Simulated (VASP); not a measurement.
# RuSe2 (Pa-3) in VASP: single point with PBE

Aim: the single point of RuSe2 with PBE.

Everything below comes from runs of VASP 6.6.1. Logs are shortened: lines on timing, memory, paths and dates and some standing lists are left out, and cuts for length are marked.

### 1 The cell of the first run

Symmetry: Pa-3, No. 205, cubic system. The conventional cell has a = 6.030 Å, b = 6.030 Å, c = 6.030 Å, α = 90.00°, β = 90.00°, γ = 90.00°. Within 3.3 Å of Ru (site symmetry -3) lie 6 Se at 2.51 Å. Se (site symmetry 3) has 7 Se at 2.49 to 3.40 Å and 3 Ru at 2.51 Å within 3.5 Å.

### 2 Single point, PBE

Contents of INCAR:

```
SYSTEM = RuSe2
PREC = Accurate ; ENCUT = 520
EDIFF = 1E-6 ; ISMEAR = -1
SIGMA = 0.1 ; LREAL = .False.
LASPH = .True. ; NELM = 100
ALGO = Fast ; ISIF = 2
LWAVE = .False. ; LCHARG = .False.
GGA = PE ; NBANDS = 64
```

Contents of KPOINTS:

```
regular mesh
0
Gamma
  6 6 6
  0 0 0
```

Contents of POSCAR:

```
RuSe2
1.0
    6.0299920000      0.0000000000      0.0000000000
    0.0000000000      6.0299920000      0.0000000000
    0.0000000000      0.0000000000      6.0299920000
Ru Se
4 8
Direct
    0.0000000000      0.0000000000      0.0000000000
    0.5000000000      0.0000000000      0.5000000000
    0.5000000000      0.5000000000      0.0000000000
    0.0000000000      0.5000000000      0.5000000000
    0.3810000000      0.3810000000      0.3810000000
    0.1190000000      0.6190000000      0.8810000000
    0.8810000000      0.1190000000      0.6190000000
    0.6190000000      0.8810000000      0.1190000000
    0.6190000000      0.6190000000      0.6190000000
    0.8810000000      0.3810000000      0.1190000000
    0.1190000000      0.8810000000      0.3810000000
    0.3810000000      0.1190000000      0.8810000000
```

Potentials or basis: VASP PAW PBE potentials, release 64 (Ru_pv, Se).

Launch:

```console
> cat potpaw_PBE.64/Ru_pv/POTCAR potpaw_PBE.64/Se/POTCAR > POTCAR
> mpirun -np 1 vasp_std > vasp.out
```

OUTCAR:

```text
SYSTEM = RuSe2
   PREC = Accurate
   ENCUT = 520
   EDIFF = 1E-6
   ISMEAR = -1
   LREAL = .False.
   LASPH = .True.
   NELM = 100
   ISIF = 2
   GGA = PE

 ion  position               nearest neighbor table
   1  0.000  0.000  0.000-   6 2.51   7 2.51   8 2.51  10 2.51  11 2.51  12 2.51
   2  0.500  0.000  0.500-   5 2.51   7 2.51   8 2.51   9 2.51  11 2.51  12 2.51
   3  0.500  0.500  0.000-   5 2.51   6 2.51   8 2.51   9 2.51  10 2.51  12 2.51
   4  0.000  0.500  0.500-   5 2.51   6 2.51   7 2.51   9 2.51  10 2.51  11 2.51
   5  0.381  0.381  0.381-   9 2.49   3 2.51   4 2.51   2 2.51
   6  0.119  0.619  0.881-  10 2.49   3 2.51   4 2.51   1 2.51
   7  0.881  0.119  0.619-  11 2.49   2 2.51   4 2.51   1 2.51
   8  0.619  0.881  0.119-  12 2.49   2 2.51   3 2.51   1 2.51
   9  0.619  0.619  0.619-   5 2.49   3 2.51   4 2.51   2 2.51
  10  0.881  0.381  0.119-   6 2.49   3 2.51   4 2.51   1 2.51
  11  0.119  0.881  0.381-   7 2.49   2 2.51   4 2.51   1 2.51
  12  0.381  0.119  0.881-   8 2.49   2 2.51   3 2.51   1 2.51

  LATTYP: Found a simple cubic cell.
 ALAT       =     6.0299920000

  Lattice vectors:

 A1 = (   6.0299920000,   0.0000000000,   0.0000000000)
 A2 = (   0.0000000000,   6.0299920000,   0.0000000000)
 A3 = (   0.0000000000,   0.0000000000,   6.0299920000)

Analysis of symmetry for initial positions (statically):
=====================================================================
 Subroutine PRICEL returns:
 Original cell was already a primitive cell.

 Routine SETGRP: Setting up the symmetry group for a
 simple cubic supercell.

 Subroutine GETGRP returns: Found 24 space group operations
 (whereof  6 operations were pure point group operations)
 out of a pool of 48 trial point group operations.

The static configuration has the point symmetry S_6 .
 The point group associated with its full space group is T_h .

Analysis of symmetry for dynamics (positions and initial velocities):
=====================================================================
 Subroutine PRICEL returns:
 Original cell was already a primitive cell.

 Routine SETGRP: Setting up the symmetry group for a
 simple cubic supercell.

 Subroutine GETGRP returns: Found 24 space group operations
 (whereof  6 operations were pure point group operations)
 out of a pool of 48 trial point group operations.

The dynamic configuration has the point symmetry S_6 .
 The point group associated with its full space group is T_h .

 Subroutine INISYM returns: Found 24 space group operations
 (whereof  6 operations are pure point group operations),
 and found     1 'primitive' translations

----------------------------------------------------------------------------------------

                                     Primitive cell

  volume of cell :     219.2554

  direct lattice vectors                    reciprocal lattice vectors
     6.029992000  0.000000000  0.000000000     0.165837699  0.000000000  0.000000000
     0.000000000  6.029992000  0.000000000     0.000000000  0.165837699  0.000000000
     0.000000000  0.000000000  6.029992000     0.000000000  0.000000000  0.165837699

  length of vectors
     6.029992000  6.029992000  6.029992000     0.165837699  0.165837699  0.165837699

  position of ions in fractional coordinates (direct lattice)
     0.000000000  0.000000000  0.000000000
     0.500000000  0.000000000  0.500000000
     0.500000000  0.500000000  0.000000000
     0.000000000  0.500000000  0.500000000
     0.381000000  0.381000000  0.381000000
     0.119000000  0.619000000  0.881000000
     0.881000000  0.119000000  0.619000000
     0.619000000  0.881000000  0.119000000
     0.619000000  0.619000000  0.619000000
     0.881000000  0.381000000  0.119000000
     0.119000000  0.881000000  0.381000000
     0.381000000  0.119000000  0.881000000

  ion indices of the primitive-cell ions
   primitive index   ion index
                 1           1
                 2           2
                 3           3
                 4           4
                 5           5
                 6           6
                 7           7
                 8           8
                 9           9
                10          10
                11          11
                12          12

----------------------------------------------------------------------------------------

 KPOINTS: regular mesh

Automatic generation of k-mesh.
 Grid dimensions read from file:
 generate k-points for:    6    6    6

 Generating k-lattice:

  Cartesian coordinates                     Fractional coordinates (reciprocal lattice)
     0.027639617  0.000000000  0.000000000     0.166666667  0.000000000  0.000000000
     0.000000000  0.027639617  0.000000000     0.000000000  0.166666667  0.000000000
     0.000000000  0.000000000  0.027639617     0.000000000  0.000000000  0.166666667

  Length of vectors
     0.027639617  0.027639617  0.027639617

  Shift w.r.t. Gamma in fractional coordinates (k-lattice)
     0.000000000  0.000000000  0.000000000

 Subroutine IBZKPT returns following result:
 ===========================================

 Found     24 irreducible k-points:

 Following reciprocal coordinates:
            Coordinates               Weight
  0.000000  0.000000  0.000000      1.000000
  0.166667  0.000000  0.000000      6.000000
  0.333333  0.000000  0.000000      6.000000
  0.500000  0.000000  0.000000      3.000000
  0.166667  0.166667  0.000000     12.000000
  0.333333  0.166667  0.000000     12.000000
[... 16 lines left out ...]
  0.500000  0.500000  0.333333      6.000000
  0.500000  0.500000  0.500000      1.000000
   k-points           NKPTS =     24   k-points in BZ     NKDIM =     24   number of bands    NBANDS=     64
   number of dos      NEDOS =    301   number of ions     NIONS =     12
   total plane-waves  NPLWV = 110592
   dimension x,y,z NGX =    48 NGY =   48 NGZ =   48
   dimension x,y,z NGXF=    96 NGYF=   96 NGZF=   96
   ions per type =               4   8
   NGX,Y,Z   is equivalent  to a cutoff of  13.23, 13.23, 13.23 a.u.
   NGXF,Y,Z  is equivalent  to a cutoff of  26.47, 26.47, 26.47 a.u.
 SYSTEM =  RuSe2
   PREC   = accura    normal or accurate (medium, high low for compatibility)
   ISTART =      0    job   : 0-new  1-cont  2-samecut
   ICHARG =      2    charge: 1-file 2-atom 10-const
   ISPIN  =      1    spin polarized calculation?
   LNONCOLLINEAR =      F non collinear calculations
   LSORBIT =      F    spin-orbit coupling
   LASPH  =      T    aspherical Exc in radial PAW
   ENCUT  =  520.0 eV  38.22 Ry    6.18 a.u.  11.21 11.21 11.21*2*pi/ulx,y,z
   NELM   =    100;   NELMIN=  2; NELMDL= -5     # of ELM steps
   EDIFF  = 0.1E-05   stopping-criterion for ELM
   LREAL  =      F    real-space projection
   EDIFFG = 0.1E-04   stopping-criterion for IOM
   NSW    =      0    number of steps for IOM
   IBRION =     -1    ionic relax: 0-MD 1-quasi-New 2-CG
   NFREE  =      0    steps in history (QN), initial steepest desc. (CG)
   ISIF   =      2    stress and relaxation
   ISYM   =      2    0-nonsym 1-usesym 2-fastsym
   POTIM  = 0.5000    time-step for ionic-motion
   TEBEG  =    0.0;   TEEND  =   0.0 temperature during run
   PSTRESS=    0.0 pullay stress
   NELECT =     104.0000    total number of electrons
   NUPDOWN=      -1.0000    fix difference up-down
   EMIN   =  10.00;   EMAX   =-10.00  energy-range for DOS
   EFERMI =   0.00;   METHOD = LEGACY
   ISMEAR =    -1;   SIGMA  =   0.10  broadening in eV -4-tet -1-fermi 0-gaus
   EFERMI_NEDOS =   21; number of points for ismear=-14 and -15
   IALGO  =     68    algorithm
   IMIX   =      4    mixing-type and parameters
     AMIX     =   0.40;   BMIX     =  1.00
     AMIX_MAG =   1.60;   BMIX_MAG =  1.00
  volume/ion in A,a.u.               =      18.27       123.30
  Fermi-wavevector in a.u.,A,eV,Ry     =   1.276740  2.412689 22.178389  1.630066
  Thomas-Fermi vector in A             =   2.409379
   LORBIT       =      0    0 simple, 1 ext, 2 COOP (PROOUT), +10 PAW based schemes
   GGA     = PE    functional components
   LHFCALC =     F    Hartree Fock is set to
   AEXX    =    0.0000 exact exchange contribution
   IVDW    =     0    specifies the selected vdW correction
   LEPSILON=     F    determine dielectric tensor
   LRPA    =     F    only Hartree local field effects (RPA)
 non-spin polarized calculation
 RMM-DIIS sequential band-by-band and
  energy-cutoff  :      520.00
  volume of cell :      219.26
 maximum number of plane-waves:      5932
 NGX is ok and might be reduce to    48
   NGX = 23   NGY = 23   NGZ = 23

 number of electron     103.9999998 magnetization

 Free energy of the ion-electron system (eV)
  ---------------------------------------------------
  ext. energy  EPLUGINS =         0.00000000
  ---------------------------------------------------
  free energy    TOTEN  =       -69.90818155 eV

  energy without entropy =      -69.89670836  energy(sigma->0) =      -69.90244496

 E-fermi :   7.1921     XC(G=0): -11.2648

 val. band max:        7.1571595431   @ k =   0.0000   0.0000   0.0000
 cond. band min:       7.4443650114   @ k =   0.1667   0.0000   0.0000
 fundamental gap:      0.2872054683
 Fermi energy:         7.1921083879

 k-point     1 :       0.0000    0.0000    0.0000
  band No.  band energies     occupation
      1     -35.1575      2.00000
      2     -35.1575      2.00000
      3     -35.1575      2.00000
      4     -35.1529      2.00000
      5     -35.1529      2.00000
      6     -35.1517      2.00000
[... 56 lines left out ...]
     63      11.3167      0.00000
     64      11.3167      0.00000

 k-point     2 :       0.1667    0.0000    0.0000
  band No.  band energies     occupation
      1     -35.1572      2.00000
      2     -35.1572      2.00000
      3     -35.1572      2.00000
      4     -35.1532      2.00000
      5     -35.1528      2.00000
      6     -35.1519      2.00000
[... 56 lines left out ...]
     63      10.7587      0.00000
     64      11.2164      0.00000

 k-point     3 :       0.3333    0.0000    0.0000
  band No.  band energies     occupation
      1     -35.1565      2.00000
      2     -35.1565      2.00000
      3     -35.1564      2.00000
      4     -35.1541      2.00000
      5     -35.1526      2.00000
      6     -35.1526      2.00000
[... 1396 lines left out ...]
     63       9.9977      0.00000
     64       9.9977      0.00000

 k-point    24 :       0.5000    0.5000    0.5000
  band No.  band energies     occupation
      1     -35.1570      2.00000
      2     -35.1570      2.00000
      3     -35.1570      2.00000
      4     -35.1570      2.00000
      5     -35.1514      2.00000
      6     -35.1514      2.00000
[... 56 lines left out ...]
     63      10.0244      0.00000
     64      10.0244      0.00000

------------------------ aborting loop because EDIFF is reached ----------------------------------------

  FORCE on cell =-STRESS in cart. coord.  units (eV):
  Direction    XX          YY          ZZ          XY          YZ          ZX
  --------------------------------------------------------------------------------------
  -------------------------------------------------------------------------------------
  Total       -2.6951113     -2.6951113     -2.6951113      0.0000000      0.0000000     -0.0000000
  in kB      -19.6941429    -19.6941429    -19.6941429      0.0000000      0.0000000     -0.0000000
  external PRESSURE =     -19.6941429 kB  Pullay stress =       0.0000000 kB

 VOLUME and BASIS-vectors are now :
 -----------------------------------------------------------------------------
  energy-cutoff  :      520.00
  volume of cell :      219.26
      direct lattice vectors                 reciprocal lattice vectors
     6.029992000  0.000000000  0.000000000     0.165837699  0.000000000  0.000000000
     0.000000000  6.029992000  0.000000000     0.000000000  0.165837699  0.000000000
     0.000000000  0.000000000  6.029992000     0.000000000  0.000000000  0.165837699

 POSITION                                       TOTAL-FORCE (eV/Angst)
 -----------------------------------------------------------------------------------
      0.00000      0.00000      0.00000         0.000000      0.000000     -0.000000
      3.01500      0.00000      3.01500         0.000000      0.000000     -0.000000
      3.01500      3.01500      0.00000         0.000000      0.000000     -0.000000
      0.00000      3.01500      3.01500         0.000000      0.000000     -0.000000
      2.29743      2.29743      2.29743        -0.156354     -0.156354     -0.156354
      0.71757      3.73257      5.31242         0.156354      0.156354     -0.156354
      5.31242      0.71757      3.73257        -0.156354      0.156354      0.156354
      3.73257      5.31242      0.71757         0.156354     -0.156354      0.156354
      3.73257      3.73257      3.73257         0.156354      0.156354      0.156354
      5.31242      2.29743      0.71757        -0.156354     -0.156354      0.156354
      0.71757      5.31242      2.29743         0.156354     -0.156354     -0.156354
      2.29743      0.71757      5.31242        -0.156354      0.156354     -0.156354
 -----------------------------------------------------------------------------------
    total drift:                                0.000000      0.000000      0.000000

  FREE ENERGIE OF THE ION-ELECTRON SYSTEM (eV)
  ---------------------------------------------------
  free  energy   TOTEN  =       -69.9081815484 eV

  energy  without entropy=      -69.8967083634  energy(sigma->0) =      -69.90244496
```

Run time: 7 min. Hardware: 1 thread of Intel Xeon Platinum 8559C (Emerald Rapids), shared host; peak memory 0.47 GiB.

What came out:

```yaml
Free_energy: -69.9082 eV
Pressure: -2.0 GPa
Largest_force: 0.271 eV/Å
Band_gap_on_the_k_mesh: 0.47 eV (least direct gap 0.76 eV)
```

Forces in eV/Å, atoms in the order of the input:
```
Ru   0.000  0.000  0.000
Ru   0.000  0.000  0.000
Ru   0.000  0.000  0.000
Ru   0.000  0.000  0.000
Se  -0.156 -0.156 -0.156
Se   0.156  0.156 -0.156
Se  -0.156  0.156  0.156
Se   0.156 -0.156  0.156
Se   0.156  0.156  0.156
Se  -0.156 -0.156  0.156
Se   0.156 -0.156 -0.156
Se  -0.156  0.156 -0.156
```

Caveat: semilocal functionals underestimate gaps, and a narrow one can read as zero. A k mesh can miss the band edges.

The gap in the log of VASP goes by the Fermi energy; the results here count the filled bands.